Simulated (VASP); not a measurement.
# MoS2 in VASP: single point with PBEsol

Aim: the single point of MoS2 with PBEsol.

Everything below comes from runs of VASP 6.6.1. Logs are shortened: lines on timing, memory, paths and dates and some standing lists are left out, and cuts for length are marked.

### 1 The structure

The cell holds a slab with vacuum, 9 atoms: a = 3.173 Å, b = 3.173 Å, c = 27.766 Å, α = 90.00°, β = 90.00°, γ = 120.00°.

### 2 Single point, PBEsol

Contents of INCAR:

```
SYSTEM = MoS2
PREC = Accurate
ENCUT = 520
EDIFF = 1E-6
ISMEAR = 0
SIGMA = 0.01
LREAL = .False.
LASPH = .True.
NELM = 80
ALGO = Normal
ISIF = 2
LWAVE = .False.
LCHARG = .False.
GGA = PS
NBANDS = 49
LUSENCCL = .False.
```

Contents of KPOINTS:

```
regular mesh
0
Gamma
  5 5 1
  0 0 0
```

Contents of POSCAR:

```
MoS2
1.0
    3.1727668398      0.0000000000      0.0000000000
   -1.5863834199      2.7476966835      0.0000000000
    0.0000000000      0.0000000000     27.7656398326
Mo S
3 6
Direct
    0.6666666667      0.3333333333      0.0000000000
    0.3333333333      0.6666666667      0.7757679573
    0.3333333333      0.6666666667      0.2242320427
    0.3333333333      0.6666666667      0.0560332149
    0.6666666667      0.3333333333      0.8318127043
    0.6666666667      0.3333333333      0.2802463336
    0.3333333333      0.6666666667      0.9439667851
    0.6666666667      0.3333333333      0.7197536664
    0.6666666667      0.3333333333      0.1681872957
```

Potentials or basis: VASP PAW PBE potentials, release 64 (Mo_sv, S).

Command:

```console
cat potpaw_PBE.64/Mo_sv/POTCAR potpaw_PBE.64/S/POTCAR > POTCAR
mpirun -np 1 vasp_std > vasp.out
```

OUTCAR:

```text
SYSTEM = MoS2
   PREC = Accurate
   ENCUT = 520
   EDIFF = 1E-6
   ISMEAR = 0
   LREAL = .False.
   LASPH = .True.
   NELM = 80
   ISIF = 2
   GGA = PS

 ion  position               nearest neighbor table
   1  0.667  0.333  0.000-   4 2.40   7 2.40   4 2.40   7 2.40   4 2.40   7 2.40
   2  0.333  0.667  0.776-   8 2.40   8 2.40   8 2.40   5 2.40   5 2.40   5 2.40
   3  0.333  0.667  0.224-   6 2.40   6 2.40   6 2.40   9 2.40   9 2.40   9 2.40
   4  0.333  0.667  0.056-   1 2.40   1 2.40   1 2.40
   5  0.667  0.333  0.832-   2 2.40   2 2.40   2 2.40
   6  0.667  0.333  0.280-   3 2.40   3 2.40   3 2.40
   7  0.333  0.667  0.944-   1 2.40   1 2.40   1 2.40
   8  0.667  0.333  0.720-   2 2.40   2 2.40   2 2.40
   9  0.667  0.333  0.168-   3 2.40   3 2.40   3 2.40

  LATTYP: Found a hexagonal cell.
 ALAT       =     3.1727668398
 C/A-ratio  =     8.7512386616

  Lattice vectors:

 A1 = (   3.1727668398,   0.0000000000,   0.0000000000)
 A2 = (  -1.5863834199,   2.7476966835,   0.0000000000)
 A3 = (   0.0000000000,   0.0000000000,  27.7656398326)

Analysis of symmetry for initial positions (statically):
=====================================================================
 Subroutine PRICEL returns:
 Original cell was already a primitive cell.

 Routine SETGRP: Setting up the symmetry group for a
 hexagonal supercell.

 Subroutine GETGRP returns: Found 12 space group operations
 (whereof 12 operations were pure point group operations)
 out of a pool of 24 trial point group operations.

The static configuration has the point symmetry D_3h.

Analysis of symmetry for dynamics (positions and initial velocities):
=====================================================================
 Subroutine PRICEL returns:
 Original cell was already a primitive cell.

 Routine SETGRP: Setting up the symmetry group for a
 hexagonal supercell.

 Subroutine GETGRP returns: Found 12 space group operations
 (whereof 12 operations were pure point group operations)
 out of a pool of 24 trial point group operations.

The dynamic configuration has the point symmetry D_3h.

 Subroutine INISYM returns: Found 12 space group operations
 (whereof 12 operations are pure point group operations),
 and found     1 'primitive' translations

----------------------------------------------------------------------------------------

                                     Primitive cell

  volume of cell :     242.0553

  direct lattice vectors                    reciprocal lattice vectors
     3.172766840  0.000000000  0.000000000     0.315182316  0.181970595 -0.000000000
    -1.586383420  2.747696684  0.000000000     0.000000000  0.363941190  0.000000000
     0.000000000  0.000000000 27.765639833     0.000000000 -0.000000000  0.036015738

  length of vectors
     3.172766840  3.172766840 27.765639833     0.363941190  0.363941190  0.036015738

  position of ions in fractional coordinates (direct lattice)
     0.666666667  0.333333333  0.000000000
     0.333333333  0.666666667  0.775767957
     0.333333333  0.666666667  0.224232043
     0.333333333  0.666666667  0.056033215
     0.666666667  0.333333333  0.831812704
     0.666666667  0.333333333  0.280246334
     0.333333333  0.666666667  0.943966785
     0.666666667  0.333333333  0.719753666
     0.666666667  0.333333333  0.168187296

  ion indices of the primitive-cell ions
   primitive index   ion index
                 1           1
                 2           2
                 3           3
                 4           4
                 5           5
                 6           6
                 7           7
                 8           8
                 9           9

----------------------------------------------------------------------------------------

 KPOINTS: regular mesh

Automatic generation of k-mesh.
 Grid dimensions read from file:
 generate k-points for:    5    5    1

 Generating k-lattice:

  Cartesian coordinates                     Fractional coordinates (reciprocal lattice)
     0.063036463  0.036394119 -0.000000000     0.200000000  0.000000000  0.000000000
     0.000000000  0.072788238  0.000000000     0.000000000  0.200000000  0.000000000
     0.000000000 -0.000000000  0.036015738     0.000000000  0.000000000  1.000000000

  Length of vectors
     0.072788238  0.072788238  0.036015738

  Shift w.r.t. Gamma in fractional coordinates (k-lattice)
     0.000000000  0.000000000  0.000000000

 Subroutine IBZKPT returns following result:
 ===========================================

 Found      5 irreducible k-points:

 Following reciprocal coordinates:
            Coordinates               Weight
  0.000000  0.000000  0.000000      1.000000
  0.200000  0.000000  0.000000      6.000000
  0.400000  0.000000  0.000000      6.000000
  0.200000  0.200000  0.000000      6.000000
  0.400000  0.200000  0.000000      6.000000
   k-points           NKPTS =      5   k-points in BZ     NKDIM =      5   number of bands    NBANDS=     49
   number of dos      NEDOS =    301   number of ions     NIONS =      9
   total plane-waves  NPLWV = 120960
   dimension x,y,z NGX =    24 NGY =   24 NGZ =  210
   dimension x,y,z NGXF=    48 NGYF=   48 NGZF=  420
   ions per type =               3   6
   NGX,Y,Z   is equivalent  to a cutoff of  12.58, 12.58, 12.57 a.u.
   NGXF,Y,Z  is equivalent  to a cutoff of  25.15, 25.15, 25.15 a.u.
 SYSTEM =  MoS2
   PREC   = accura    normal or accurate (medium, high low for compatibility)
   ISTART =      0    job   : 0-new  1-cont  2-samecut
   ICHARG =      2    charge: 1-file 2-atom 10-const
   ISPIN  =      1    spin polarized calculation?
   LNONCOLLINEAR =      F non collinear calculations
   LSORBIT =      F    spin-orbit coupling
   LASPH  =      T    aspherical Exc in radial PAW
   ENCUT  =  520.0 eV  38.22 Ry    6.18 a.u.   5.90  5.90 51.63*2*pi/ulx,y,z
   NELM   =     80;   NELMIN=  2; NELMDL= -5     # of ELM steps
   EDIFF  = 0.1E-05   stopping-criterion for ELM
   LREAL  =      F    real-space projection
   EDIFFG = 0.1E-04   stopping-criterion for IOM
   NSW    =      0    number of steps for IOM
   IBRION =     -1    ionic relax: 0-MD 1-quasi-New 2-CG
   NFREE  =      0    steps in history (QN), initial steepest desc. (CG)
   ISIF   =      2    stress and relaxation
   ISYM   =      2    0-nonsym 1-usesym 2-fastsym
   POTIM  = 0.5000    time-step for ionic-motion
   TEBEG  =    0.0;   TEEND  =   0.0 temperature during run
   PSTRESS=    0.0 pullay stress
   NELECT =      78.0000    total number of electrons
   NUPDOWN=      -1.0000    fix difference up-down
   EMIN   =  10.00;   EMAX   =-10.00  energy-range for DOS
   EFERMI =   0.00;   METHOD = LEGACY
   ISMEAR =     0;   SIGMA  =   0.01  broadening in eV -4-tet -1-fermi 0-gaus
   EFERMI_NEDOS =   21; number of points for ismear=-14 and -15
   IALGO  =     38    algorithm
   IMIX   =      4    mixing-type and parameters
     AMIX     =   0.40;   BMIX     =  1.00
     AMIX_MAG =   1.60;   BMIX_MAG =  1.00
  volume/ion in A,a.u.               =      26.90       181.50
  Fermi-wavevector in a.u.,A,eV,Ry     =   1.122367  2.120966 17.139358  1.259707
  Thomas-Fermi vector in A             =   2.259026
   LORBIT       =      0    0 simple, 1 ext, 2 COOP (PROOUT), +10 PAW based schemes
   GGA     = PS    functional components
   LHFCALC =     F    Hartree Fock is set to
   AEXX    =    0.0000 exact exchange contribution
   IVDW    =     0    specifies the selected vdW correction
   LEPSILON=     F    determine dielectric tensor
   LRPA    =     F    only Hartree local field effects (RPA)
 non-spin polarized calculation
 Gauss-broadening in eV      SIGMA  =   0.01
  energy-cutoff  :      520.00
  volume of cell :      242.06
 maximum number of plane-waves:      6556
 NGX is ok and might be reduce to    24
   NGX = 11   NGY = 11   NGZ =103

 number of electron      77.9999998 magnetization

 Free energy of the ion-electron system (eV)
  ---------------------------------------------------
  ext. energy  EPLUGINS =         0.00000000
  ---------------------------------------------------
  free energy    TOTEN  =       -70.29904766 eV

  energy without entropy =      -70.29904766  energy(sigma->0) =      -70.29904766

 E-fermi :   3.0867     XC(G=0):  -7.6512

 val. band max:        3.0378898784   @ k =   0.0000   0.0000   0.0000
 cond. band min:       4.2052014348   @ k =   0.2000   0.2000   0.0000
 fundamental gap:      1.1673115563
 Fermi energy:         3.0867083439

 k-point     1 :       0.0000    0.0000    0.0000
  band No.  band energies     occupation
      1     -58.2711      2.00000
      2     -58.2691      2.00000
      3     -58.2691      2.00000
      4     -32.4574      2.00000
      5     -32.4557      2.00000
      6     -32.4557      2.00000
[... 41 lines left out ...]
     48       5.5568      0.00000
     49       5.5994      0.00000

 k-point     2 :       0.2000    0.0000    0.0000
  band No.  band energies     occupation
      1     -58.2574      2.00000
      2     -58.2555      2.00000
      3     -58.2555      2.00000
      4     -32.4303      2.00000
      5     -32.4285      2.00000
      6     -32.4285      2.00000
[... 41 lines left out ...]
     48       5.4286      0.00000
     49       6.0107      0.00000

 k-point     3 :       0.4000    0.0000    0.0000
  band No.  band energies     occupation
      1     -58.2352      2.00000
      2     -58.2333      2.00000
      3     -58.2333      2.00000
      4     -32.5876      2.00000
      5     -32.5849      2.00000
      6     -32.5849      2.00000
[... 41 lines left out ...]
     48       6.5624      0.00000
     49       6.6887      0.00000

 k-point     4 :       0.2000    0.2000    0.0000
  band No.  band energies     occupation
      1     -58.2395      2.00000
      2     -58.2375      2.00000
      3     -58.2375      2.00000
      4     -32.5122      2.00000
      5     -32.5096      2.00000
      6     -32.5096      2.00000
[... 41 lines left out ...]
     48       5.6720      0.00000
     49       6.7582      0.00000

 k-point     5 :       0.4000    0.2000    0.0000
  band No.  band energies     occupation
      1     -58.2283      2.00000
      2     -58.2264      2.00000
      3     -58.2264      2.00000
      4     -32.5791      2.00000
      5     -32.5765      2.00000
      6     -32.5765      2.00000
[... 41 lines left out ...]
     48       6.0963      0.00000
     49       6.8761      0.00000

------------------------ aborting loop because EDIFF is reached ----------------------------------------

  FORCE on cell =-STRESS in cart. coord.  units (eV):
  Direction    XX          YY          ZZ          XY          YZ          ZX
  --------------------------------------------------------------------------------------
  -------------------------------------------------------------------------------------
  Total       -3.1941423     -3.1941423     -1.3120439      0.0000000     -0.0000000      0.0000000
  in kB      -21.1422017    -21.1422016     -8.6844901      0.0000000     -0.0000000      0.0000000
  external PRESSURE =     -16.9896311 kB  Pullay stress =       0.0000000 kB

 VOLUME and BASIS-vectors are now :
 -----------------------------------------------------------------------------
  energy-cutoff  :      520.00
  volume of cell :      242.06
      direct lattice vectors                 reciprocal lattice vectors
     3.172766840  0.000000000  0.000000000     0.315182316  0.181970595 -0.000000000
    -1.586383420  2.747696684  0.000000000     0.000000000  0.363941190  0.000000000
     0.000000000  0.000000000 27.765639833     0.000000000 -0.000000000  0.036015738

 POSITION                                       TOTAL-FORCE (eV/Angst)
 -----------------------------------------------------------------------------------
      1.58638      0.91590      0.00000        -0.000000      0.000000     -0.000000
     -0.00000      1.83180     21.53969         0.000000     -0.000000     -0.015266
     -0.00000      1.83180      6.22595         0.000000      0.000000      0.015266
     -0.00000      1.83180      1.55580         0.000000     -0.000000     -0.140334
      1.58638      0.91590     23.09581         0.000000      0.000000     -0.142548
      1.58638      0.91590      7.78122        -0.000000      0.000000     -0.149325
     -0.00000      1.83180     26.20984         0.000000     -0.000000      0.140334
      1.58638      0.91590     19.98442        -0.000000      0.000000      0.149325
      1.58638      0.91590      4.66983        -0.000000      0.000000      0.142548
 -----------------------------------------------------------------------------------
    total drift:                                0.000000     -0.000000      0.000000

  FREE ENERGIE OF THE ION-ELECTRON SYSTEM (eV)
  ---------------------------------------------------
  free  energy   TOTEN  =       -70.2990476623 eV

  energy  without entropy=      -70.2990476623  energy(sigma->0) =      -70.29904766
```

Wall time 52 s (1 × NVIDIA H100 80GB with 1 thread of AMD EPYC 7R13 (Zen 3), shared host); peak memory 1.3 GiB.

Results:

| Quantity | Value |
| --- | --- |
| Free energy | -70.2990 eV |
| Largest force | 0.149 eV/Å |
| Band gap on the k mesh | 1.17 eV, indirect (least direct gap 2.22 eV) |

Forces in eV/Å, atoms in the order of the input:
```
Mo   0.000  0.000  0.000
Mo   0.000  0.000 -0.015
Mo   0.000  0.000  0.015
S    0.000  0.000 -0.140
S    0.000  0.000 -0.143
S    0.000  0.000 -0.149
S    0.000  0.000  0.140
S    0.000  0.000  0.149
S    0.000  0.000  0.143
```

Caveat: the k mesh is coarse (spacing up to 0.46 Å⁻¹), so the values aren't converged; the PAW data sets were made with another functional, which shifts forces and pressure a little.
